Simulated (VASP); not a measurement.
# TiSe2: structure and properties in VASP, part 5 of 7

Aim: relax TiSe2 with PBEsol, compute its properties on that cell and hold them against experiment. The start is a cell from a database of measured crystal structures.

VASP 6.6.1, plane waves and PAW; the level of theory is named at each step.

Still holding for the runs below: This run has no spin polarisation, although Ti can carry a moment.

So far. Step 7 (Density of states (PBEsol)): The finer mesh and the other smearing move the Fermi level by -0.00 eV from the 7×7×4 run, a small shift, which tests the Fermi level alone. Of the states within 0.3 eV of the Fermi level, the largest shares in the PAW spheres are Ti d 51 % and Se p 19 %. The rest lies in smaller channels or between the spheres. The relaxed cell has a = 3.472, c = 5.909 Å (conventional setting).

## Step 9: Optical spectrum (PBEsol)

Level of this step: PBEsol, no spin polarisation; plane waves and PAW (Ti_sv, Se) (VASP).

LOPTICS sums transitions from filled to empty bands. NBANDS is raised for it.

File INCAR:

```
SYSTEM = TiSe2
PREC = Accurate
ENCUT = 400
EDIFF = 1E-06
NELM = 100
ISMEAR = 0
SIGMA = 0.05
LREAL = .FALSE.
ALGO = Normal
GGA = PS
NBANDS = 36
LASPH = .TRUE.
LORBIT = 11
LWAVE = .FALSE.
LCHARG = .FALSE.
KPAR = 2
LOPTICS = .TRUE.
NEDOS = 1500
CSHIFT = 0.1
```

File POSCAR:

```
TiSe2
1.0
    3.4721689686      0.0000000000      0.0000000000
   -1.7360844843      3.0069865331      0.0000000000
    0.0000000000      0.0000000000      5.9093828376
Ti Se
1 2
Direct
    0.0000000000      0.0000000000      0.0000000000
    0.3333333333      0.6666666667      0.2617671070
    0.6666666667      0.3333333333      0.7382328930
```

File KPOINTS:

```
Automatic mesh
0
Gamma
11 11 6
0 0 0
```

Potentials, in the order of the species: Ti_sv and Se (PBE family, release 64).

Started as:

```bash
$ mpirun -np 2 vasp_std
```

What it wrote:

```text
[... set-up lines as in an earlier step ...]
 entering main loop
       N       E                     dE             d eps       ncg     rms          rms(c)
DAV:   1     0.181293542480E+03    0.18129E+03   -0.83896E+03  6048   0.547E+02
DAV:   2    -0.678839139152E+01   -0.18808E+03   -0.17537E+03  6556   0.181E+02
DAV:   3    -0.219609653691E+02   -0.15173E+02   -0.14881E+02  7308   0.542E+01
DAV:   4    -0.223734410185E+02   -0.41248E+00   -0.41132E+00  7208   0.855E+00
DAV:   5    -0.223816048679E+02   -0.81638E-02   -0.81629E-02  7104   0.115E+00    0.127E+01
DAV:   6    -0.210455516706E+02    0.13361E+01   -0.20891E+01  7084   0.217E+01    0.105E+01
DAV:   7    -0.197507583483E+02    0.12948E+01   -0.17812E+01  7196   0.150E+01    0.499E+00
DAV:   8    -0.195441820266E+02    0.20658E+00   -0.24727E+00  7040   0.672E+00    0.253E+00
DAV:   9    -0.194748538124E+02    0.69328E-01   -0.95527E-01  7212   0.396E+00    0.944E-01
DAV:  10    -0.194607599307E+02    0.14094E-01   -0.48515E-02  7348   0.867E-01    0.238E-01
DAV:  11    -0.194600062798E+02    0.75365E-03   -0.74423E-03  7628   0.298E-01    0.107E-01
DAV:  12    -0.194600726815E+02   -0.66402E-04   -0.11986E-03  6760   0.148E-01    0.627E-02
DAV:  13    -0.194600352113E+02    0.37470E-04   -0.38374E-04  7016   0.761E-02    0.254E-02
DAV:  14    -0.194600302618E+02    0.49495E-05   -0.35989E-05  7052   0.257E-02    0.716E-03
DAV:  15    -0.194600305340E+02   -0.27215E-06   -0.15897E-06  5964   0.655E-03
   1 F= -.19460031E+02 E0= -.19459255E+02  d E =-.155020E-02
 optical routines
 imaginary and real dielectric function
 recalculating local potential from charge density
 direction            1
 direction            2
 direction            3
```

Wall time 25 s (2 MPI ranks of Intel Xeon 6975P-C (Granite Rapids), shared host); peak memory 0.64 GiB.

OUTCAR, selected parts (step 9):

```text
   k-points           NKPTS =     84   k-points in BZ     NKDIM =     84   number of bands    NBANDS=     36

   NELECT =      24.0000    total number of electrons

 E-fermi :   5.2010

 k-point     1 :       0.0000    0.0000    0.0000
  band No.  band energies     occupation
    ...
      5      -8.9902      2.00000
      6      -7.4126      2.00000
      7      -0.4664      2.00000
      8       2.9793      2.00000
      9       2.9793      2.00000
     10       5.5216      0.00000
     11       5.7342      0.00000
     12       5.7342      0.00000
     13       5.7825      0.00000
     14       5.8736      0.00000
    ...

  Total        0.0513054      0.0513054      0.0425350     -0.0000000     -0.0000000      0.0000000
  in kB        1.3322904      1.3322904      1.1045437     -0.0000000     -0.0000000      0.0000000
  external PRESSURE =       1.2563748 kB  Pullay stress =       0.0000000 kB

 POSITION                                       TOTAL-FORCE (eV/Angst)
 -----------------------------------------------------------------------------------
      0.00000      0.00000      0.00000        -0.000000      0.000000      0.000000
     -0.00000      2.00466      1.54688         0.000000     -0.000000      0.012575
      1.73608      1.00233      4.36250         0.000000      0.000000     -0.012575
 -----------------------------------------------------------------------------------
    total drift:                               -0.000000     -0.000000      0.000000

  FREE ENERGIE OF THE ION-ELECTRON SYSTEM (eV)
  ---------------------------------------------------
  free  energy   TOTEN  =       -19.4600305340 eV

  energy  without entropy=      -19.4584803382  energy(sigma->0) =      -19.45925544

 plasma frequency squared (from intraband transitions) (eV^2)
  --------------------------------------------------------------------------------------
       6.866       0.000      -0.000
       0.000       6.866       0.000
       0.000       0.000       1.721

[... 7 parts as in an earlier step ...]

[... 9 further parts left out ...]
```

These are independent-particle spectra without excitons or local fields, and fine structure depends on the mesh and on CSHIFT. The intraband (Drude) part is not in this spectrum.

This step gave:

```yaml
scf_cycles: 15
bands: 36
irreducible_k_points: 84
fermi_energy: 5.201 eV
pressure: 0.1256 GPa
```

The imaginary dielectric function has structure finer than the step of the table below, so its rows give means over 1 eV, whole bins alone (the curve runs from 0 to 24.9 eV). Peaks (eV: height): xx 0.9: 40.8; zz 0.7: 8.33, 1.4: 12.7, 2.2: 8.34, 3.6: 15.4, 8.3: 7.41.

Imaginary dielectric function against photon energy; means over each step:

```
photon energy (eV)     xx     zz
                 1   31.5   8.29
                 2   10.8   7.26
                 3   9.37   9.50
                 4   10.2   13.4
                 5   7.73   8.71
                 6   4.49   5.99
                 7   2.62   4.23
                 8   4.16   5.84
                 9   5.47   5.46
                10   4.26   3.76
                11   3.37   3.35
                12   2.62   2.55
                13   1.78   1.97
                14   1.76   1.39
                15   1.14  0.949
                16  0.733  0.611
                17  0.524  0.531
                18  0.382  0.421
                19  0.297  0.326
                20  0.245  0.249
                21  0.192  0.185
                22  0.176  0.174
                23  0.169  0.143
                24  0.111  0.123
```

Real dielectric function against photon energy:

```
photon energy (eV)       xx       zz
               0.0     38.2     18.3
               0.5     42.4     20.7
               1.0     16.3     15.1
               1.5    -9.62     8.34
               2.0     2.35     11.2
               2.5     4.55     10.6
               3.0     4.37     11.2
               3.5     4.57     10.1
               4.0     2.20     4.00
               4.5    0.660    0.806
               5.0    -1.21    0.418
               5.5    -1.18   -0.190
               6.0    -1.00   -0.136
               6.5   -0.822   -0.879
               7.0    0.818     1.13
               7.5     1.80     1.40
               8.0     2.88     2.31
               8.5     1.32   -0.414
               9.0    0.267    -1.56
               9.5   -0.684    -1.25
              10.0    -1.44    -1.26
              10.5   -0.992   -0.906
              11.0   -0.760    -1.51
              11.5    -1.43    -1.49
              12.0    -1.49    -1.53
              12.5    -1.49    -1.53
              13.0    -1.04    -1.35
              13.5   -0.767    -1.44
              14.0    -1.16    -1.39
              14.5    -1.28    -1.17
              15.0   -0.956   -0.963
              15.5    -1.03    -1.01
              16.0   -0.802   -0.739
              16.5   -0.689   -0.546
              17.0   -0.564   -0.484
              17.5   -0.474   -0.390
              18.0   -0.325   -0.325
              18.5   -0.236   -0.256
              19.0   -0.152   -0.175
              19.5  -0.0722  -0.0809
              20.0   0.0354  -0.0366
              20.5   0.0376   0.0314
              21.0    0.106   0.0976
              21.5    0.185    0.165
              22.0    0.226    0.209
              22.5    0.277    0.232
              23.0    0.266    0.280
              23.5    0.307    0.322
              24.0    0.364    0.363
              24.5    0.388    0.386
```

## Step 10: Bands along the symmetry lines (PBEsol + SOC)

This step: PBEsol, spin-orbit coupling, no spin polarisation; plane waves and PAW (Ti_sv, Se) (VASP 6.6.1).

The mesh alone shows little of the dispersion and can miss band extrema, so KPOINTS_OPT adds a path through the symmetry points after the self-consistent cycle. Spin-orbit coupling needs spinors and the noncollinear program, where each band holds one electron.

INCAR, as its differences from that of step 9:

```diff
@@ -10,4 +10,9 @@
 GGA = PS
+LNONCOLLINEAR = .TRUE.
+MAGMOM = 0 0 0 0 0 0 0 0 0
 NBANDS = 36
+GGA_COMPAT = .FALSE.
 LASPH = .TRUE.
+LSORBIT = .TRUE.
+LMAXMIX = 4
 LORBIT = 11
@@ -16,4 +21 @@
 KPAR = 2
-LOPTICS = .TRUE.
-NEDOS = 1500
-CSHIFT = 0.1
```

POSCAR is that of step 9.

File KPOINTS:

```
Automatic mesh
0
Gamma
6 6 3
0 0 0
```

File KPOINTS_OPT:

```
Line mode
16
Line-mode
Reciprocal
  0.00000000   0.00000000   0.00000000 GAMMA
  0.50000000   0.00000000   0.00000000 M

  0.50000000   0.00000000   0.00000000 M
  0.33333333   0.33333333   0.00000000 K

  0.33333333   0.33333333   0.00000000 K
  0.00000000   0.00000000   0.00000000 GAMMA

  0.00000000   0.00000000   0.00000000 GAMMA
  0.00000000   0.00000000   0.50000000 A

  0.00000000   0.00000000   0.50000000 A
  0.50000000   0.00000000   0.50000000 L

  0.50000000   0.00000000   0.50000000 L
  0.33333333   0.33333333   0.50000000 H

  0.33333333   0.33333333   0.50000000 H
  0.00000000   0.00000000   0.50000000 A

  0.50000000   0.00000000   0.50000000 L
  0.50000000   0.00000000   0.00000000 M

  0.33333333   0.33333333   0.00000000 K
  0.33333333   0.33333333   0.50000000 H
```

Started as:

```bash
$ mpirun -np 2 vasp_ncl
```

What it wrote:

```text
[... set-up lines as in an earlier step ...]
 entering main loop
       N       E                     dE             d eps       ncg     rms          rms(c)
DAV:   1     0.222729565704E+03    0.22273E+03   -0.93156E+03  1224   0.112E+03
DAV:   2     0.505952596393E+01   -0.21767E+03   -0.20652E+03  1312   0.343E+02
DAV:   3    -0.205416630155E+02   -0.25601E+02   -0.24744E+02  1868   0.113E+02
DAV:   4    -0.223198421103E+02   -0.17782E+01   -0.17706E+01  1724   0.250E+01
DAV:   5    -0.224112509583E+02   -0.91409E-01   -0.91398E-01  1704   0.419E+00    0.130E+01
DAV:   6    -0.210276029250E+02    0.13836E+01   -0.79299E+00  1596   0.436E+01    0.104E+01
DAV:   7    -0.197364790148E+02    0.12911E+01   -0.49102E+00  1452   0.322E+01    0.502E+00
DAV:   8    -0.195096940980E+02    0.22678E+00   -0.69811E-01  1356   0.117E+01    0.144E+00
DAV:   9    -0.194944238134E+02    0.15270E-01   -0.10291E-01  1440   0.257E+00    0.764E-01
DAV:  10    -0.194908356646E+02    0.35881E-02   -0.11366E-02  1508   0.120E+00    0.384E-01
DAV:  11    -0.194908154633E+02    0.20201E-04   -0.16565E-03  1468   0.384E-01    0.211E-01
DAV:  12    -0.194907182917E+02    0.97172E-04   -0.73136E-04  1380   0.235E-01    0.860E-02
DAV:  13    -0.194906310842E+02    0.87207E-04   -0.71885E-05  1652   0.117E-01    0.192E-02
DAV:  14    -0.194906300846E+02    0.99959E-06   -0.10812E-05  1372   0.379E-02    0.163E-02
DAV:  15    -0.194906293619E+02    0.72270E-06   -0.65340E-06  1232   0.221E-02
   1 F= -.19490629E+02 E0= -.19488957E+02  d E =-.334557E-02  mag=     0.0000    -0.0000     0.0000
 Start KPOINTS_OPT (optional k-point list driver)
k-point batch [1-17\144]
       N       E                     dE             ncg
DAV:   1    -0.489657321979E+03   -0.62130E+04     1232
DAV:   2    -0.418345072798E+04   -0.36938E+04     1324
DAV:   3    -0.458224906251E+04   -0.39880E+03     1788
DAV:   4    -0.461678779907E+04   -0.34539E+02     1692
DAV:   5    -0.461865815539E+04   -0.18704E+01     1640
DAV:   6    -0.461868353189E+04   -0.25376E-01     1748
DAV:   7    -0.461868410562E+04   -0.57374E-03     1664
DAV:   8    -0.461868411197E+04   -0.63518E-05     1548
DAV:   9    -0.461868411210E+04   -0.12203E-06      924
[...]
k-point batch [137-144\144]
       N       E                     dE             ncg
DAV:   1     0.676202410344E+04   -0.69327E+04      576
DAV:   2     0.513121934320E+04   -0.16308E+04      600
DAV:   3     0.494227487693E+04   -0.18894E+03      828
DAV:   4     0.492810765136E+04   -0.14167E+02      808
DAV:   5     0.492730572453E+04   -0.80193E+00      804
DAV:   6     0.492729046201E+04   -0.15263E-01      728
DAV:   7     0.492729007632E+04   -0.38569E-03      804
DAV:   8     0.492729007076E+04   -0.55558E-05      688
DAV:   9     0.492729007068E+04   -0.83593E-07      440
```

Wall time 81 s (2 MPI ranks); peak memory 0.53 GiB; 2.7 min of CPU time.

Parts of OUTCAR (step 10):

```text
   k-points           NKPTS =     17   k-points in BZ     NKDIM =     17   number of bands    NBANDS=     36

   NELECT =      24.0000    total number of electrons

 E-fermi :   5.1675

 k-point     1 :       0.0000    0.0000    0.0000
  band No.  band energies     occupation
    ...
     14      -0.4695      1.00000
     15       2.9158      1.00000
     16       2.9158      1.00000
     17       3.0554      1.00000
     18       3.0554      1.00000
     19       5.3543      0.00000
     20       5.3543      0.00000
     21       5.7408      0.00000
     22       5.7408      0.00000
     23       5.7525      0.00000
    ...

  Total       -0.0072205     -0.0072205      0.0722252     -0.0000000      0.0000000      0.0000000
  in kB       -0.1875000     -0.1875000      1.8755332     -0.0000000      0.0000000      0.0000000
  external PRESSURE =       0.5001778 kB  Pullay stress =       0.0000000 kB

 POSITION                                       TOTAL-FORCE (eV/Angst)
 -----------------------------------------------------------------------------------
      0.00000      0.00000      0.00000        -0.000000      0.000000      0.000000
     -0.00000      2.00466      1.54688         0.000000      0.000000      0.009769
      1.73608      1.00233      4.36250        -0.000000     -0.000000     -0.009769
 -----------------------------------------------------------------------------------
    total drift:                                0.000000     -0.000000     -0.000000

  FREE ENERGIE OF THE ION-ELECTRON SYSTEM (eV)
  ---------------------------------------------------
  free  energy   TOTEN  =       -19.4906293619 eV

  energy  without entropy=      -19.4872837954  energy(sigma->0) =      -19.48895658

 Spin-Orbit-Coupling matrix elements
 Ion:    1  E_soc:     -0.0122424
 Ion:    2  E_soc:     -0.0410880
 Ion:    3  E_soc:     -0.0410880

 magnetization (x)
# of ion       s       p       d       tot
------------------------------------------
    1        0.000  -0.000   0.000   0.000
    2        0.000  -0.000   0.000  -0.000
    3        0.000   0.000   0.000   0.000
--------------------------------------------------
tot          0.000  -0.000   0.000   0.000

 magnetization (y)
# of ion       s       p       d       tot
------------------------------------------
    1        0.000   0.000   0.000   0.000
    2        0.000   0.000   0.000   0.000
    3        0.000   0.000   0.000   0.000
--------------------------------------------------
tot          0.000   0.000   0.000   0.000

 magnetization (z)
# of ion       s       p       d       tot
------------------------------------------
    1        0.000  -0.000   0.000   0.000
    2        0.000   0.000   0.000   0.000
    3        0.000   0.000   0.000   0.000
--------------------------------------------------
tot          0.000  -0.000   0.000   0.000

[... 6 parts as in an earlier step ...]

[... 10 further parts left out ...]
```

Numbers from this step:

```
irreducible k-points    : 17
free energy (TOTEN)     : -19.49 eV
energy at zero smearing : -19.49 eV
Fermi energy            : 5.168 eV
pressure                : 0.05002 GPa
```

On-site spin-orbit energy by atom:

```
atom  on-site spin-orbit energy (eV)
 Ti1                         -0.0122
 Se2                         -0.0411
 Se3                         -0.0411
```

Electronic bands along the path, in eV, zero at the Fermi level; # counts the bands kept:

```
          point     #7     #8     #9    #10    #11    #12    #13    #14
              Γ   0.19   0.19   0.57   0.57   0.58   0.58   0.63   0.63
0.47 of the way  -2.08  -2.08  -0.85  -0.85  -0.55  -0.55   0.37   0.37
              M  -2.84  -2.84  -2.19  -2.19  -1.31  -1.31   0.10   0.10
0.47 of the way  -2.76  -2.76  -2.58  -2.58  -2.16  -2.16   0.92   0.92
              K  -2.66  -2.66  -2.62  -2.62  -2.37  -2.37   1.31   1.31
0.53 of the way  -2.22  -2.22  -1.67  -1.67  -0.66  -0.66   0.61   0.61
              Γ   0.19   0.19   0.57   0.57   0.58   0.58   0.63   0.63
0.53 of the way  -1.36  -1.36   0.38   0.38   0.57   0.57   0.57   0.57
              A  -2.04  -2.04   0.26   0.26   0.56   0.56   0.57   0.57
0.47 of the way  -2.10  -2.10  -1.49  -1.49  -0.77  -0.77   0.46   0.46
              L  -2.45  -2.45  -1.16  -1.16  -0.75  -0.75  -0.21  -0.21
0.53 of the way  -2.85  -2.85  -2.07  -2.07  -1.57  -1.57   0.61   0.61
              H  -3.32  -3.32  -2.08  -2.08  -2.04  -2.04   1.32   1.32
0.53 of the way  -1.94  -1.94  -1.73  -1.73  -1.38  -1.38   0.88   0.88
              A  -2.04  -2.04   0.26   0.26   0.56   0.56   0.57   0.57
      jump to L  -2.45  -2.45  -1.16  -1.16  -0.75  -0.75  -0.21  -0.21
0.53 of the way  -2.33  -2.33  -1.96  -1.96  -1.05  -1.05   0.04   0.04
              M  -2.84  -2.84  -2.19  -2.19  -1.31  -1.31   0.10   0.10
      jump to K  -2.66  -2.66  -2.62  -2.62  -2.37  -2.37   1.31   1.31
0.47 of the way  -2.75  -2.75  -2.36  -2.36  -2.33  -2.33   1.31   1.31
              H  -3.32  -3.32  -2.08  -2.08  -2.04  -2.04   1.32   1.32
```

Of the projections kept (Ti, Se), the largest for each band there; the rest of the weight can lie on other orbitals:

```csv
point,#7,#8,#9,#10,#11,#12,#13,#14
Γ,Se 0.97,Se 0.97,Ti 0.96,Ti 0.96,Ti 0.97,Ti 0.97,Ti 0.92,Ti 0.92
M,Se 0.57,Se 0.57,Ti 0.50,Ti 0.50,Se 0.93,Se 0.93,Ti 0.81,Ti 0.81
K,Se 0.73,Se 0.73,Se 0.71,Se 0.71,Se 0.86,Se 0.86,Ti 0.96,Ti 0.96
Γ,Se 0.97,Se 0.97,Ti 0.96,Ti 0.96,Ti 0.97,Ti 0.97,Ti 0.92,Ti 0.92
A,Ti 0.58,Ti 0.58,Se 0.98,Se 0.98,Ti 0.97,Ti 0.97,Ti 0.97,Ti 0.97
L,Se 0.55,Se 0.55,Se 0.92,Se 0.92,Se 0.91,Se 0.91,Ti 0.89,Ti 0.89
```

There is no gap at this level.

Of the bands kept, 8 cross the Fermi level on this path (spinor bands, one electron each).

(Part 5 of 7 ends here.)

[Lines on the potential files, build, host, timing and source positions are cut from VASP's logs without a mark.]

[Logs are printed without paths, hosts, clocks, repeated set-up lines and the standing remarks that a program may print on its own settings, such as how far it seeks lower states.]

[Hosts, paths, dates, database ids (printed as entryN), source tags and the programs' standing remarks are cut or masked in the printed files.]

[A measured line is paired with the nearest computed mode of its activity, which favours agreement.]

[In band tables of VASP the shares of atoms and orbitals are scaled to a sum of 1 inside the atoms' spheres.]
